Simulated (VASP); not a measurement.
# KNaCl2 (R-3m) in VASP: settings compared

Aim: see how the results for KNaCl2 move with the level of theory and the settings. Levels: PBEsol, r2SCAN. Tasks: single point.

Program: VASP 6.6.1. These are calculated values, not measurements. Logs are shortened: lines on timing, memory, paths and dates and some standing lists are left out, and cuts for length are marked.

## 1. The cell of the first run

The structure is trigonal, space group R-3m (No. 166). The conventional cell has a = 4.344 Å, b = 4.344 Å, c = 21.391 Å, α = 90.00°, β = 90.00°, γ = 120.00°. Within 4.0 Å of K (site symmetry -3m) lie 6 Cl at 3.07 Å. Na (site symmetry -3m) has 6 Cl at 3.08 Å within 4.1 Å. Cl (site symmetry 3m) has 3 K at 3.07 Å and 3 Na at 3.08 Å within 4.0 Å.

## 2. Single point, PBEsol (strained and its atoms moved)

Contents of INCAR:

```
SYSTEM = KNaCl2
PREC     = Accurate       ! precision mode
ENCUT    = 520            ! plane-wave cutoff, eV
EDIFF    = 1E-7           ! SCF threshold, eV
ISMEAR   = 0              ! smearing method
SIGMA    = 0.02           ! smearing width, eV
LREAL    = .FALSE.        ! projectors in reciprocal space
LASPH    = .TRUE.         ! aspherical terms in the spheres
NELM     = 80             ! most SCF steps
ALGO     = Normal         ! electronic algorithm
ISIF     = 2              ! what is computed and relaxed
LWAVE    = .FALSE.        ! write WAVECAR
LCHARG   = .FALSE.        ! write CHGCAR
GGA      = PS             ! functional
NBANDS   = 23             ! bands
```

Contents of KPOINTS:

```
regular mesh
0
G
  6 6 6
  0 0 0
```

Contents of POSCAR:

```
KNaCl2
1.0
    2.1719430401      1.2539718989      7.1304536021
   -2.1719430401      1.2539718989      7.1304536021
    0.0000000000     -2.5079437978      7.1304536021
K Na Cl
1 1 2
Direct
    0.5000000000      0.5000000000      0.5000000000
    0.0000000000      0.0000000000      0.0000000000
    0.7506407465      0.7506407465      0.7506407465
    0.2493592535      0.2493592535      0.2493592535
```

Potentials or basis: VASP PAW PBE potentials, release 64 (K_sv, Na_pv, Cl).

Started as:

```sh
$ cat potpaw_PBE.64/K_sv/POTCAR potpaw_PBE.64/Na_pv/POTCAR potpaw_PBE.64/Cl/POTCAR > POTCAR
$ mpirun -np 1 vasp_std > vasp.out
```

OUTCAR:

```text
SYSTEM = KNaCl2
   PREC = Accurate
   ENCUT = 520
   EDIFF = 1E-7
   ISMEAR = 0
   LREAL = .FALSE.
   LASPH = .TRUE.
   NELM = 80
   ISIF = 2
   GGA = PS

 ion  position               nearest neighbor table
   1  0.500  0.500  0.500-   4 3.07   4 3.07   3 3.07   3 3.07   4 3.07   3 3.07
   2  0.000  0.000  0.000-
   3  0.751  0.751  0.751-   1 3.07   1 3.07   1 3.07
   4  0.249  0.249  0.249-   1 3.07   1 3.07   1 3.07

  LATTYP: Found a trigonal (rhomboedric) cell.
 ALAT       =     7.5586474097
 COS(alpha) =     0.8348651697

  Lattice vectors:

 A1 = (   2.1719430401,   1.2539718989,   7.1304536021)
 A2 = (  -2.1719430401,   1.2539718989,   7.1304536021)
 A3 = (   0.0000000000,  -2.5079437978,   7.1304536021)

Analysis of symmetry for initial positions (statically):
=====================================================================
 Subroutine PRICEL returns:
 Original cell was already a primitive cell.

 Routine SETGRP: Setting up the symmetry group for a
 trigonal (rhombohedral) supercell.

 Subroutine GETGRP returns: Found 12 space group operations
 (whereof 12 operations were pure point group operations)
 out of a pool of 12 trial point group operations.

The static configuration has the point symmetry D_3d.

Analysis of symmetry for dynamics (positions and initial velocities):
=====================================================================
 Subroutine PRICEL returns:
 Original cell was already a primitive cell.

 Routine SETGRP: Setting up the symmetry group for a
 trigonal (rhombohedral) supercell.

 Subroutine GETGRP returns: Found 12 space group operations
 (whereof 12 operations were pure point group operations)
 out of a pool of 12 trial point group operations.

The dynamic configuration has the point symmetry D_3d.

 Subroutine INISYM returns: Found 12 space group operations
 (whereof 12 operations are pure point group operations),
 and found     1 'primitive' translations

----------------------------------------------------------------------------------------

                                     Primitive cell

  volume of cell :     116.5211

  direct lattice vectors                    reciprocal lattice vectors
     2.171943040  1.253971899  7.130453602     0.230208615  0.132911006  0.046747844
    -2.171943040  1.253971899  7.130453602    -0.230208615  0.132911006  0.046747844
     0.000000000 -2.507943798  7.130453602     0.000000000 -0.265822012  0.046747844

  length of vectors
     7.558647410  7.558647410  7.558647410     0.269901284  0.269901284  0.269901284

  position of ions in fractional coordinates (direct lattice)
     0.500000000  0.500000000  0.500000000
     0.000000000  0.000000000  0.000000000
     0.750640746  0.750640746  0.750640746
     0.249359254  0.249359254  0.249359254

  ion indices of the primitive-cell ions
   primitive index   ion index
                 1           1
                 2           2
                 3           3
                 4           4

----------------------------------------------------------------------------------------

 KPOINTS: regular mesh

Automatic generation of k-mesh.
 Grid dimensions read from file:
 generate k-points for:    6    6    6

 Generating k-lattice:

  Cartesian coordinates                     Fractional coordinates (reciprocal lattice)
     0.038368103  0.022151834  0.007791307     0.166666667  0.000000000  0.000000000
    -0.038368103  0.022151834  0.007791307     0.000000000  0.166666667  0.000000000
     0.000000000 -0.044303669  0.007791307     0.000000000  0.000000000  0.166666667

  Length of vectors
     0.044983547  0.044983547  0.044983547

  Shift w.r.t. Gamma in fractional coordinates (k-lattice)
     0.000000000  0.000000000  0.000000000

 Subroutine IBZKPT returns following result:
 ===========================================

 Found     32 irreducible k-points:

 Following reciprocal coordinates:
            Coordinates               Weight
  0.000000  0.000000  0.000000      1.000000
  0.166667 -0.000000  0.000000      6.000000
  0.333333 -0.000000  0.000000      6.000000
  0.500000 -0.000000  0.000000      3.000000
  0.166667  0.166667  0.000000      6.000000
  0.333333  0.166667  0.000000     12.000000
[... 16 lines left out ...]
  0.500000  0.500000  0.166667      6.000000
 -0.333333  0.500000  0.166667     12.000000
 [... further k-points ...]
   k-points           NKPTS =     32   k-points in BZ     NKDIM =     32   number of bands    NBANDS=     23
   number of dos      NEDOS =    301   number of ions     NIONS =      4
   total plane-waves  NPLWV = 175616
   dimension x,y,z NGX =    56 NGY =   56 NGZ =   56
   dimension x,y,z NGXF=   112 NGYF=  112 NGZF=  112
   ions per type =               1   1   2
   NGX,Y,Z   is equivalent  to a cutoff of  12.32, 12.32, 12.32 a.u.
   NGXF,Y,Z  is equivalent  to a cutoff of  24.63, 24.63, 24.63 a.u.
 SYSTEM =  KNaCl2
   PREC   = accura    normal or accurate (medium, high low for compatibility)
   ISTART =      0    job   : 0-new  1-cont  2-samecut
   ICHARG =      2    charge: 1-file 2-atom 10-const
   ISPIN  =      1    spin polarized calculation?
   LNONCOLLINEAR =      F non collinear calculations
   LSORBIT =      F    spin-orbit coupling
   LASPH  =      T    aspherical Exc in radial PAW
   ENCUT  =  520.0 eV  38.22 Ry    6.18 a.u.  14.05 14.05 14.05*2*pi/ulx,y,z
   NELM   =     80;   NELMIN=  2; NELMDL= -5     # of ELM steps
   EDIFF  = 0.1E-06   stopping-criterion for ELM
   LREAL  =      F    real-space projection
   EDIFFG = 0.1E-05   stopping-criterion for IOM
   NSW    =      0    number of steps for IOM
   IBRION =     -1    ionic relax: 0-MD 1-quasi-New 2-CG
   NFREE  =      0    steps in history (QN), initial steepest desc. (CG)
   ISIF   =      2    stress and relaxation
   ISYM   =      2    0-nonsym 1-usesym 2-fastsym
   POTIM  = 0.5000    time-step for ionic-motion
   TEBEG  =    0.0;   TEEND  =   0.0 temperature during run
   PSTRESS=    0.0 pullay stress
   NELECT =      30.0000    total number of electrons
   NUPDOWN=      -1.0000    fix difference up-down
   EMIN   =  10.00;   EMAX   =-10.00  energy-range for DOS
   EFERMI =   0.00;   METHOD = LEGACY
   ISMEAR =     0;   SIGMA  =   0.02  broadening in eV -4-tet -1-fermi 0-gaus
   EFERMI_NEDOS =   21; number of points for ismear=-14 and -15
   IALGO  =     38    algorithm
   IMIX   =      4    mixing-type and parameters
     AMIX     =   0.40;   BMIX     =  1.00
     AMIX_MAG =   1.60;   BMIX_MAG =  1.00
  volume/ion in A,a.u.               =      29.13       196.58
  Fermi-wavevector in a.u.,A,eV,Ry     =   1.041471  1.968094 14.757710  1.084661
  Thomas-Fermi vector in A             =   2.176093
   LORBIT       =      0    0 simple, 1 ext, 2 COOP (PROOUT), +10 PAW based schemes
   GGA     = PS    functional components
   LHFCALC =     F    Hartree Fock is set to
   AEXX    =    0.0000 exact exchange contribution
   IVDW    =     0    specifies the selected vdW correction
   LEPSILON=     F    determine dielectric tensor
   LRPA    =     F    only Hartree local field effects (RPA)
 non-spin polarized calculation
 Gauss-broadening in eV      SIGMA  =   0.02
  energy-cutoff  :      520.00
  volume of cell :      116.52
 maximum number of plane-waves:      3153
   NGX = 29   NGY = 29   NGZ = 29

 number of electron      30.0000000 magnetization

 Free energy of the ion-electron system (eV)
  ---------------------------------------------------
  ext. energy  EPLUGINS =         0.00000000
  ---------------------------------------------------
  free energy    TOTEN  =       -13.79198078 eV

  energy without entropy =      -13.79198078  energy(sigma->0) =      -13.79198078

 E-fermi :  -1.6472     XC(G=0):  -7.6240

 val. band max:       -1.8237579144   @ k =   0.0000   0.0000   0.0000
 cond. band min:       2.7739767947   @ k =   0.0000   0.0000   0.0000
 fundamental gap:      4.5977347091
 Fermi energy:        -1.6472490394

 k-point     1 :       0.0000    0.0000    0.0000
  band No.  band energies     occupation
      1     -28.6526      2.00000
      2     -23.1586      2.00000
      3     -23.1541      2.00000
      4     -23.1541      2.00000
      5     -14.0506      2.00000
      6     -14.0048      2.00000
[... 15 lines left out ...]
     22       8.3019      0.00000
     23       8.3019      0.00000

 k-point     2 :       0.1667   -0.0000    0.0000
  band No.  band energies     occupation
      1     -28.6500      2.00000
      2     -23.1582      2.00000
      3     -23.1556      2.00000
      4     -23.1544      2.00000
      5     -14.0139      2.00000
      6     -14.0089      2.00000
[... 15 lines left out ...]
     22       8.0101      0.00000
     23       8.4230      0.00000

 k-point     3 :       0.3333   -0.0000    0.0000
  band No.  band energies     occupation
      1     -28.6448      2.00000
      2     -23.1586      2.00000
      3     -23.1575      2.00000
      4     -23.1551      2.00000
      5     -14.0309      2.00000
      6     -13.9204      2.00000
[... 15 lines left out ...]
     22       8.5102      0.00000
     23       8.6527      0.00000

 k-point     4 :       0.5000   -0.0000    0.0000
  band No.  band energies     occupation
      1     -28.6421      2.00000
      2     -23.1600      2.00000
      3     -23.1572      2.00000
      4     -23.1554      2.00000
      5     -14.0423      2.00000
      6     -13.8687      2.00000
[... 15 lines left out ...]
     22       8.5500      0.00000
     23       8.7381      0.00000

 k-point     5 :       0.1667    0.1667    0.0000
  band No.  band energies     occupation
      1     -28.6500      2.00000
      2     -23.1582      2.00000
      3     -23.1556      2.00000
      4     -23.1544      2.00000
      5     -14.0378      2.00000
      6     -13.9844      2.00000
[... 15 lines left out ...]
     22       8.2108      0.00000
     23       8.2176      0.00000

 k-point     6 :       0.3333    0.1667    0.0000
  band No.  band energies     occupation
      1     -28.6461      2.00000
      2     -23.1577      2.00000
      3     -23.1575      2.00000
      4     -23.1552      2.00000
      5     -14.0172      2.00000
      6     -13.9537      2.00000
[... 15 lines left out ...]
     22       8.4620      0.00000
     23       8.6915      0.00000

 k-point     7 :       0.5000    0.1667    0.0000
  band No.  band energies     occupation
      1     -28.6422      2.00000
      2     -23.1592      2.00000
      3     -23.1572      2.00000
      4     -23.1562      2.00000
      5     -14.0088      2.00000
      6     -13.9072      2.00000
[... 353 lines left out ...]
     22       8.6441      0.00000
     23       8.6687      0.00000

 k-point    21 :      -0.3333    0.3333    0.1667
  band No.  band energies     occupation
      1     -28.6422      2.00000
      2     -23.1592      2.00000
      3     -23.1572      2.00000
      4     -23.1562      2.00000
      5     -14.0069      2.00000
      6     -13.9095      2.00000
[... 15 lines left out ...]
     22       8.7700      0.00000
     23       9.2338      0.00000

 k-point    22 :      -0.1667    0.3333    0.1667
  band No.  band energies     occupation
      1     -28.6421      2.00000
      2     -23.1592      2.00000
      3     -23.1572      2.00000
      4     -23.1562      2.00000
      5     -14.0219      2.00000
      6     -13.8923      2.00000
[... 15 lines left out ...]
     22       8.9679      0.00000
     23       9.0818      0.00000

 k-point    23 :       0.5000    0.5000    0.1667
  band No.  band energies     occupation
      1     -28.6448      2.00000
      2     -23.1586      2.00000
      3     -23.1575      2.00000
      4     -23.1551      2.00000
      5     -14.0366      2.00000
      6     -13.9149      2.00000
[... 15 lines left out ...]
     22       8.5975      0.00000
     23       8.7016      0.00000

 k-point    24 :      -0.3333    0.5000    0.1667
  band No.  band energies     occupation
      1     -28.6421      2.00000
      2     -23.1592      2.00000
      3     -23.1572      2.00000
      4     -23.1562      2.00000
      5     -14.0134      2.00000
      6     -13.9024      2.00000
[... 15 lines left out ...]
     22       8.7038      0.00000
     23       9.3876      0.00000

 [... further k-points ...]

------------------------ aborting loop because EDIFF is reached ----------------------------------------

  FORCE on cell =-STRESS in cart. coord.  units (eV):
  Direction    XX          YY          ZZ          XY          YZ          ZX
  --------------------------------------------------------------------------------------
  -------------------------------------------------------------------------------------
  Total       -0.9950361     -0.9950361     -1.1082010      0.0000000     -0.0000000      0.0000000
  in kB      -13.6818483    -13.6818483    -15.2378774      0.0000000     -0.0000000      0.0000000
  external PRESSURE =     -14.2005247 kB  Pullay stress =       0.0000000 kB

 VOLUME and BASIS-vectors are now :
 -----------------------------------------------------------------------------
  energy-cutoff  :      520.00
  volume of cell :      116.52
      direct lattice vectors                 reciprocal lattice vectors
     2.171943040  1.253971899  7.130453602     0.230208615  0.132911006  0.046747844
    -2.171943040  1.253971899  7.130453602    -0.230208615  0.132911006  0.046747844
     0.000000000 -2.507943798  7.130453602     0.000000000 -0.265822012  0.046747844

 POSITION                                       TOTAL-FORCE (eV/Angst)
 -----------------------------------------------------------------------------------
      0.00000      0.00000     10.69568         0.000000      0.000000      0.000000
      0.00000      0.00000      0.00000         0.000000      0.000000      0.000000
      0.00000      0.00000     16.05723         0.000000     -0.000000     -0.470722
      0.00000      0.00000      5.33413         0.000000      0.000000      0.470722
 -----------------------------------------------------------------------------------
    total drift:                               -0.000000      0.000000     -0.000000

  FREE ENERGIE OF THE ION-ELECTRON SYSTEM (eV)
  ---------------------------------------------------
  free  energy   TOTEN  =       -13.7919807780 eV

  energy  without entropy=      -13.7919807780  energy(sigma->0) =      -13.79198078
```

Wall time 5.2 min (1 thread of Intel Xeon 6975P-C, shared host); peak memory 0.47 GiB.

Results:

| Property | Result |
| --- | --- |
| Free energy | -13.7920 eV |
| Pressure | -1.4 GPa |
| Largest force | 0.471 eV/Å |
| Band gap on the k mesh | 4.60 eV, direct |

Forces in eV/Å, atoms in the order of the input:
```
K    0.000  0.000  0.000
Na   0.000  0.000  0.000
Cl   0.000  0.000 -0.471
Cl   0.000  0.000  0.471
```

Levels at points of the mesh, in eV from the valence-band top:
```
           k point  band 11  band 12  band 13  band 14  band 15  band 16  band 17  band 18  band 19  band 20
(0.00, 0.00, 0.00)    -0.28    -0.28    -0.02     0.00     0.00     4.60     7.06     8.55     8.99     8.99
(0.50, 0.00, 0.00)    -0.91    -0.59    -0.39    -0.36    -0.20     7.08     7.41     8.06     8.49     9.70
(0.50, 0.50, 0.00)    -0.92    -0.33    -0.31    -0.29    -0.28     6.96     7.04     7.23     9.25     9.63
(0.50, 0.50, 0.50)    -0.68    -0.21    -0.21    -0.07    -0.07     5.64     6.17     8.20     9.12     9.12
```

Caveat: the cell differs from its parent crystal (strained and its atoms moved); the PAW data sets were made with another functional, which shifts forces and pressure a little. A k mesh can miss the band edges.

(Continued in part 2 of 2.)
